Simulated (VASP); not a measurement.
# CdAg (P4/mmm) in VASP: notebook

Runs on CdAg. Level: r2SCAN. Tasks: single point.

All numbers are computed with VASP 6.6.1; they aren't measurements. Logs are shortened: lines on timing, memory, paths and dates and some standing lists are left out, and cuts for length are marked.

### 1 The cell of the first run

Symmetry: P4/mmm, No. 123, tetragonal system. The conventional cell has a = 3.163 Å, b = 3.163 Å, c = 3.330 Å, α = 90.00°, β = 90.00°, γ = 90.00°. Within 3.7 Å of Cd (site symmetry 4/mmm) lie 8 Ag at 2.79 Å and 6 Cd at 3.16 to 3.33 Å. Within 3.7 Å of Ag (site symmetry 4/mmm) lie 8 Cd at 2.79 Å and 6 Ag at 3.16 to 3.33 Å.

### 2 Single point, r2SCAN (strain -0.050 along x and y, +0.000 along z)

Input file POSCAR:

```
CdAg
1.0
    3.1635000000      0.0000000000      0.0000000000
    0.0000000000      3.1635000000      0.0000000000
    0.0000000000      0.0000000000      3.3300000000
Cd Ag
1 1
Direct
    0.5000000000      0.5000000000      0.5000000000
    0.0000000000      0.0000000000      0.0000000000
```

Input file INCAR.step1:

```
PREC = Accurate
ENCUT = 520
ISMEAR = 0
SIGMA = 0.15
LREAL = F
LASPH = T
NELM = 60
NBANDS = 18
GGA = PE
ALGO = Normal
EDIFF = 1E-4
LWAVE = T
LCHARG = F
```

Input file INCAR.step2:

```
PREC = Accurate
ENCUT = 520
EDIFF = 1E-6
ISMEAR = 0
SIGMA = 0.15
LREAL = F
LASPH = T
NELM = 60
ALGO = Normal
ISIF = 2
LWAVE = F
LCHARG = F
METAGGA = R2SCAN
LMIXTAU = T
NBANDS = 18
ISTART = 1
```

Input file KPOINTS:

```
Automatic mesh
0
Gamma
  14 14 14
```

Potentials or basis: VASP PAW PBE potentials, release 64 (Cd, Ag).

Started as:

```sh
> cat potpaw_PBE.64/Cd/POTCAR potpaw_PBE.64/Ag/POTCAR > POTCAR
> cp INCAR.step1 INCAR
> mpirun -np 1 vasp_std > vasp.out
> cp INCAR.step2 INCAR
> mpirun -np 1 vasp_std > vasp.out
```

OUTCAR:

```text
PREC = Accurate
   ENCUT = 520
   EDIFF = 1E-6
   ISMEAR = 0
   LREAL = F
   LASPH = T
   NELM = 60
   ISIF = 2
   METAGGA = R2SCAN
   ISTART = 1

 ion  position               nearest neighbor table
   1  0.500  0.500  0.500-   2 2.79   2 2.79   2 2.79   2 2.79   2 2.79   2 2.79   2 2.79   2 2.79

   2  0.000  0.000  0.000-   1 2.79   1 2.79   1 2.79   1 2.79   1 2.79   1 2.79   1 2.79   1 2.79

  LATTYP: Found a simple tetragonal cell.
 ALAT       =     3.1635000000
 C/A-ratio  =     1.0526315789

  Lattice vectors:

 A1 = (   3.1635000000,   0.0000000000,   0.0000000000)
 A2 = (   0.0000000000,   3.1635000000,   0.0000000000)
 A3 = (   0.0000000000,   0.0000000000,   3.3300000000)

Analysis of symmetry for initial positions (statically):
=====================================================================
 Subroutine PRICEL returns:
 Original cell was already a primitive cell.

 Routine SETGRP: Setting up the symmetry group for a
 simple tetragonal supercell.

 Subroutine GETGRP returns: Found 16 space group operations
 (whereof 16 operations were pure point group operations)
 out of a pool of 16 trial point group operations.

The static configuration has the point symmetry D_4h.

Analysis of symmetry for dynamics (positions and initial velocities):
=====================================================================
 Subroutine PRICEL returns:
 Original cell was already a primitive cell.

 Routine SETGRP: Setting up the symmetry group for a
 simple tetragonal supercell.

 Subroutine GETGRP returns: Found 16 space group operations
 (whereof 16 operations were pure point group operations)
 out of a pool of 16 trial point group operations.

The dynamic configuration has the point symmetry D_4h.

 Subroutine INISYM returns: Found 16 space group operations
 (whereof 16 operations are pure point group operations),
 and found     1 'primitive' translations

----------------------------------------------------------------------------------------

                                     Primitive cell

  volume of cell :      33.3257

  direct lattice vectors                    reciprocal lattice vectors
     3.163500000  0.000000000  0.000000000     0.316105579  0.000000000  0.000000000
     0.000000000  3.163500000  0.000000000     0.000000000  0.316105579  0.000000000
     0.000000000  0.000000000  3.330000000     0.000000000  0.000000000  0.300300300

  length of vectors
     3.163500000  3.163500000  3.330000000     0.316105579  0.316105579  0.300300300

  position of ions in fractional coordinates (direct lattice)
     0.500000000  0.500000000  0.500000000
     0.000000000  0.000000000  0.000000000

  ion indices of the primitive-cell ions
   primitive index   ion index
                 1           1
                 2           2

----------------------------------------------------------------------------------------

 KPOINTS: Automatic mesh

Automatic generation of k-mesh.
 Grid dimensions read from file:
 generate k-points for:   14   14   14

 Generating k-lattice:

  Cartesian coordinates                     Fractional coordinates (reciprocal lattice)
     0.022578970  0.000000000  0.000000000     0.071428571  0.000000000  0.000000000
     0.000000000  0.022578970  0.000000000     0.000000000  0.071428571  0.000000000
     0.000000000  0.000000000  0.021450021     0.000000000  0.000000000  0.071428571

  Length of vectors
     0.022578970  0.022578970  0.021450021

  Shift w.r.t. Gamma in fractional coordinates (k-lattice)
     0.000000000  0.000000000  0.000000000

 Subroutine IBZKPT returns following result:
 ===========================================

 Found    288 irreducible k-points:

 Following reciprocal coordinates:
            Coordinates               Weight
  0.000000  0.000000  0.000000      1.000000
  0.071429  0.000000  0.000000      4.000000
  0.142857  0.000000  0.000000      4.000000
  0.214286  0.000000  0.000000      4.000000
  0.285714  0.000000  0.000000      4.000000
  0.357143  0.000000  0.000000      4.000000
[... 16 lines left out ...]
  0.285714  0.214286  0.000000      8.000000
  0.357143  0.214286  0.000000      8.000000
 [... further k-points ...]
   k-points           NKPTS =    288   k-points in BZ     NKDIM =    288   number of bands    NBANDS=     18
   number of dos      NEDOS =    301   number of ions     NIONS =      2
   total plane-waves  NPLWV =  16128
   dimension x,y,z NGX =    24 NGY =   24 NGZ =   28
   dimension x,y,z NGXF=    48 NGYF=   48 NGZF=   56
   ions per type =               1   1
   NGX,Y,Z   is equivalent  to a cutoff of  12.61, 12.61, 13.98 a.u.
   NGXF,Y,Z  is equivalent  to a cutoff of  25.22, 25.22, 27.96 a.u.
 SYSTEM =  unknown system
   PREC   = accura    normal or accurate (medium, high low for compatibility)
   ISTART =      1    job   : 0-new  1-cont  2-samecut
   ICHARG =      0    charge: 1-file 2-atom 10-const
   ISPIN  =      1    spin polarized calculation?
   LNONCOLLINEAR =      F non collinear calculations
   LSORBIT =      F    spin-orbit coupling
   LASPH  =      T    aspherical Exc in radial PAW
   ENCUT  =  520.0 eV  38.22 Ry    6.18 a.u.   5.88  5.88  6.19*2*pi/ulx,y,z
   NELM   =     60;   NELMIN=  2; NELMDL=  0     # of ELM steps
   EDIFF  = 0.1E-05   stopping-criterion for ELM
   LREAL  =      F    real-space projection
   EDIFFG = 0.1E-04   stopping-criterion for IOM
   NSW    =      0    number of steps for IOM
   IBRION =     -1    ionic relax: 0-MD 1-quasi-New 2-CG
   NFREE  =      0    steps in history (QN), initial steepest desc. (CG)
   ISIF   =      2    stress and relaxation
   ISYM   =      2    0-nonsym 1-usesym 2-fastsym
   POTIM  = 0.5000    time-step for ionic-motion
   TEBEG  =    0.0;   TEEND  =   0.0 temperature during run
   PSTRESS=    0.0 pullay stress
   NELECT =      23.0000    total number of electrons
   NUPDOWN=      -1.0000    fix difference up-down
   EMIN   =  10.00;   EMAX   =-10.00  energy-range for DOS
   EFERMI =   0.00;   METHOD = LEGACY
   ISMEAR =     0;   SIGMA  =   0.15  broadening in eV -4-tet -1-fermi 0-gaus
   EFERMI_NEDOS =   21; number of points for ismear=-14 and -15
   IALGO  =     38    algorithm
   IMIX   =      4    mixing-type and parameters
     AMIX     =   0.40;   BMIX     =  1.00
     AMIX_MAG =   1.60;   BMIX_MAG =  1.00
  volume/ion in A,a.u.               =      16.66       112.45
  Fermi-wavevector in a.u.,A,eV,Ry     =   1.446741  2.733944 28.477806  2.093060
  Thomas-Fermi vector in A             =   2.564775
   LORBIT       =      0    0 simple, 1 ext, 2 COOP (PROOUT), +10 PAW based schemes
   METAGGA = R2SCAN    functional components
   LHFCALC =     F    Hartree Fock is set to
   AEXX    =    0.0000 exact exchange contribution
   IVDW    =     0    specifies the selected vdW correction
   LEPSILON=     F    determine dielectric tensor
   LRPA    =     F    only Hartree local field effects (RPA)
 non-spin polarized calculation
 Gauss-broadening in eV      SIGMA  =   0.15
  energy-cutoff  :      520.00
  volume of cell :       33.33
 maximum number of plane-waves:       928
 NGX is ok and might be reduce to    24
   NGX = 11   NGY = 11   NGZ = 13

 number of electron      23.0000014 magnetization

 Free energy of the ion-electron system (eV)
  ---------------------------------------------------
  ext. energy  EPLUGINS =         0.00000000
  ---------------------------------------------------
  free energy    TOTEN  =       -41.40361442 eV

  energy without entropy =      -41.39877655  energy(sigma->0) =      -41.40119549

 E-fermi :   7.0051     XC(G=0): -13.3621

 val. band max:        6.9965175736   @ k =   0.3571   0.2857   0.0000
 cond. band min:       7.0108073034   @ k =   0.3571   0.3571   0.0714
 fundamental gap:      0.0142897298
 Fermi energy:         7.0051394558

 k-point     1 :       0.0000    0.0000    0.0000
  band No.  band energies     occupation
      1      -3.4564      2.00000
      2      -3.4121      2.00000
      3      -2.9728      2.00000
      4      -2.5014      2.00000
      5      -2.5014      2.00000
      6      -2.3912      2.00000
[... 10 lines left out ...]
     17      19.3541      0.00000
     18      24.4897      0.00000

 k-point     2 :       0.0714    0.0000    0.0000
  band No.  band energies     occupation
      1      -3.4282      2.00000
      2      -3.3843      2.00000
      3      -2.8819      2.00000
      4      -2.5113      2.00000
      5      -2.4919      2.00000
      6      -2.4015      2.00000
[... 10 lines left out ...]
     17      20.1739      0.00000
     18      24.5047      0.00000

 k-point     3 :       0.1429    0.0000    0.0000
  band No.  band energies     occupation
      1      -3.3705      2.00000
      2      -3.2902      2.00000
      3      -2.6048      2.00000
      4      -2.5389      2.00000
      5      -2.4652      2.00000
      6      -2.4303      2.00000
[... 10 lines left out ...]
     17      22.0784      0.00000
     18      24.0875      0.00000

 k-point     4 :       0.2143    0.0000    0.0000
  band No.  band energies     occupation
      1      -3.2975      2.00000
      2      -3.1501      2.00000
      3      -2.5784      2.00000
      4      -2.4714      2.00000
      5      -2.4257      2.00000
      6      -2.1441      2.00000
[... 10 lines left out ...]
     17      23.0902      0.00000
     18      23.8184      0.00000

 k-point     5 :       0.2857    0.0000    0.0000
  band No.  band energies     occupation
      1      -3.2158      2.00000
      2      -2.9965      2.00000
      3      -2.6218      2.00000
      4      -2.5167      2.00000
      5      -2.3809      2.00000
      6      -1.5262      2.00000
[... 10 lines left out ...]
     17      22.1503      0.00000
     18      22.6181      0.00000

 k-point     6 :       0.3571    0.0000    0.0000
  band No.  band energies     occupation
      1      -3.1395      2.00000
      2      -2.8585      2.00000
      3      -2.6604      2.00000
      4      -2.5571      2.00000
      5      -2.3395      2.00000
      6      -0.8176      2.00000
[... 10 lines left out ...]
     17      21.1370      0.00000
     18      21.2965      0.00000

 k-point     7 :       0.4286    0.0000    0.0000
  band No.  band energies     occupation
      1      -3.0850      2.00000
      2      -2.7628      2.00000
      3      -2.6868      2.00000
      4      -2.5848      2.00000
      5      -2.3103      2.00000
      6      -0.1795      2.00000
[... 10 lines left out ...]
     17      19.7095      0.00000
     18      20.5529      0.00000

 k-point     8 :       0.5000    0.0000    0.0000
  band No.  band energies     occupation
      1      -3.0651      2.00000
      2      -2.7286      2.00000
      3      -2.6962      2.00000
      4      -2.5946      2.00000
      5      -2.2997      2.00000
      6       0.0928      2.00000
[... 10 lines left out ...]
     17      19.6612      0.00000
     18      19.7579      0.00000
[... 229 lines left out ...]
     17      21.0492      0.00000
     18      21.3619      0.00000

 k-point    20 :       0.4286    0.1429    0.0000
  band No.  band energies     occupation
      1      -3.0073      2.00000
      2      -2.8104      2.00000
      3      -2.7484      2.00000
      4      -2.6756      2.00000
      5      -2.4545      2.00000
      6       0.2003      2.00000
[... 10 lines left out ...]
     17      19.8211      0.00000
     18      20.2336      0.00000

 k-point    21 :       0.5000    0.1429    0.0000
  band No.  band energies     occupation
      1      -2.9901      2.00000
      2      -2.8230      2.00000
      3      -2.7571      2.00000
      4      -2.6445      2.00000
      5      -2.4572      2.00000
      6       0.5168      2.00000
[... 10 lines left out ...]
     17      18.7811      0.00000
     18      19.8546      0.00000

 k-point    22 :       0.2143    0.2143    0.0000
  band No.  band energies     occupation
      1      -3.1190      2.00000
      2      -2.9231      2.00000
      3      -2.7757      2.00000
      4      -2.6950      2.00000
      5      -2.4697      2.00000
      6      -1.2232      2.00000
[... 10 lines left out ...]
     17      22.6477      0.00000
     18      23.8342      0.00000

 k-point    23 :       0.2857    0.2143    0.0000
  band No.  band energies     occupation
      1      -3.0665      2.00000
      2      -2.8757      2.00000
      3      -2.7570      2.00000
      4      -2.7471      2.00000
      5      -2.5126      2.00000
      6      -0.6544      2.00000
[... 10 lines left out ...]
     17      21.8026      0.00000
     18      23.0962      0.00000

 k-point    24 :       0.3571    0.2143    0.0000
  band No.  band energies     occupation
      1      -3.0243      2.00000
      2      -2.9524      2.00000
      3      -2.7878      2.00000
      4      -2.6136      2.00000
      5      -2.5592      2.00000
      6      -0.0553      2.00000
[... 10 lines left out ...]
     17      20.8917      0.00000
     18      21.5593      0.00000

 [... further k-points ...]

------------------------ aborting loop because EDIFF is reached ----------------------------------------

  FORCE on cell =-STRESS in cart. coord.  units (eV):
  Direction    XX          YY          ZZ          XY          YZ          ZX
  --------------------------------------------------------------------------------------
  -------------------------------------------------------------------------------------
  Total        3.1003847      3.1003847      3.1131252      0.0000000      0.0000000      0.0000000
  in kB      149.0548997    149.0548997    149.6674170      0.0000000      0.0000000      0.0000000
  external PRESSURE =     149.2590721 kB  Pullay stress =       0.0000000 kB

 VOLUME and BASIS-vectors are now :
 -----------------------------------------------------------------------------
  energy-cutoff  :      520.00
  volume of cell :       33.33
      direct lattice vectors                 reciprocal lattice vectors
     3.163500000  0.000000000  0.000000000     0.316105579  0.000000000  0.000000000
     0.000000000  3.163500000  0.000000000     0.000000000  0.316105579  0.000000000
     0.000000000  0.000000000  3.330000000     0.000000000  0.000000000  0.300300300

 POSITION                                       TOTAL-FORCE (eV/Angst)
 -----------------------------------------------------------------------------------
      1.58175      1.58175      1.66500         0.000000      0.000000      0.000000
      0.00000      0.00000      0.00000         0.000000      0.000000      0.000000
 -----------------------------------------------------------------------------------
    total drift:                                0.000000      0.000000     -0.000000

  FREE ENERGIE OF THE ION-ELECTRON SYSTEM (eV)
  ---------------------------------------------------
  free  energy   TOTEN  =       -41.4036144220 eV

  energy  without entropy=      -41.3987765530  energy(sigma->0) =      -41.40119549
```

Wall time 2.2 min (1 thread of Intel Xeon 6975P-C (Granite Rapids), shared host); peak memory 0.29 GiB.

Results:

* Free energy: -41.4036 eV
* Pressure: 14.9 GPa
* Band gap on the k mesh: zero (an odd number of electrons rules out a gap without spin polarisation)

Caveat: the cell differs from its parent crystal (strain -0.050 along x and y, +0.000 along z); the cell stands under pressure; the PAW data sets were made with another functional, which shifts forces and pressure a little.

### 3 Single point, r2SCAN (strain -0.025 along x and y, -0.050 along z)

Input file POSCAR:

```
CdAg
1.0
    3.2467500000      0.0000000000      0.0000000000
    0.0000000000      3.2467500000      0.0000000000
    0.0000000000      0.0000000000      3.1635000000
Cd Ag
1 1
Direct
    0.5000000000      0.5000000000      0.5000000000
    0.0000000000      0.0000000000      0.0000000000
```

Input file INCAR.step1:

```
PREC     = Accurate       # precision mode
ENCUT    = 520            # plane-wave cutoff, eV
ISMEAR   = 0              # smearing method
SIGMA    = 0.15           # smearing width, eV
LREAL    = False          # projectors in reciprocal space
LASPH    = True           # aspherical terms in the spheres
NELM     = 80             # most SCF steps
NBANDS   = 18             # bands
GGA      = PE             # functional
ALGO     = Normal         # electronic algorithm
EDIFF    = 1E-4           # SCF threshold, eV
LWAVE    = True           # write WAVECAR
LCHARG   = False          # write CHGCAR
```

Input file INCAR.step2:

```
PREC     = Accurate       # precision mode
ENCUT    = 520            # plane-wave cutoff, eV
EDIFF    = 1E-7           # SCF threshold, eV
ISMEAR   = 0              # smearing method
SIGMA    = 0.15           # smearing width, eV
LREAL    = False          # projectors in reciprocal space
LASPH    = True           # aspherical terms in the spheres
NELM     = 80             # most SCF steps
ALGO     = Normal         # electronic algorithm
ISIF     = 2              # what is computed and relaxed
LWAVE    = False          # write WAVECAR
LCHARG   = True           # write CHGCAR
METAGGA  = R2SCAN         # meta-GGA
LMIXTAU  = True         
LELF     = True           # ELF
LVHAR    = True         
NBANDS   = 18             # bands
ISTART   = 1
```

Input file KPOINTS:

```
regular mesh
0
Gamma
  14 14 14
```

Potentials or basis: VASP PAW PBE potentials, release 64 (Cd, Ag).

Started as:

```sh
> cat potpaw_PBE.64/Cd/POTCAR potpaw_PBE.64/Ag/POTCAR > POTCAR
> cp INCAR.step1 INCAR
> mpirun -np 1 vasp_std > vasp.out
> cp INCAR.step2 INCAR
> mpirun -np 1 vasp_std > vasp.out
```

It took 2 min on 1 thread of Intel Xeon 6975P-C (Granite Rapids), shared host; peak memory 0.29 GiB.

Results (log left out):

```yaml
Free_energy: -41.4056 eV
Pressure: 14.8 GPa
Band_gap_on_the_k_mesh: zero (an odd number of electrons rules out a gap without spin polarisation)
```

Stress tensor (GPa, compression positive):
```
14.52  0.00  0.00
 0.00 14.52  0.00
 0.00  0.00 15.27
```

Levels at points of the mesh, in eV from the Fermi level:
| k point | band 9 | band 10 | band 11 | band 12 | band 13 | band 14 | band 15 | band 16 |
| --- | --- | --- | --- | --- | --- | --- | --- | --- |
| (0.00, 0.00, 0.00) | -4.89 | -4.87 | -4.87 | 5.28 | 5.28 | 6.11 | 11.29 | 11.56 |
| (0.50, 0.00, 0.00) | -5.65 | -5.30 | -5.10 | -3.30 | 11.37 | 11.60 | 12.13 | 12.13 |
| (0.50, 0.50, 0.00) | -4.94 | -4.67 | -2.00 | -2.00 | 1.80 | 2.16 | 13.09 | 13.09 |
| (0.00, 0.00, 0.50) | -5.77 | -5.15 | -5.00 | -3.02 | 11.65 | 11.65 | 11.84 | 11.84 |
| (0.50, 0.00, 0.50) | -4.95 | -4.59 | -1.87 | -1.81 | 2.08 | 2.45 | 12.58 | 12.61 |
| (0.50, 0.50, 0.50) | -4.63 | -4.54 | 3.23 | 4.43 | 4.54 | 4.54 | 4.60 | 4.85 |

Caveat: the cell differs from its parent crystal (strain -0.025 along x and y, -0.050 along z); the cell stands under pressure; the PAW data sets were made with another functional, which shifts forces and pressure a little.
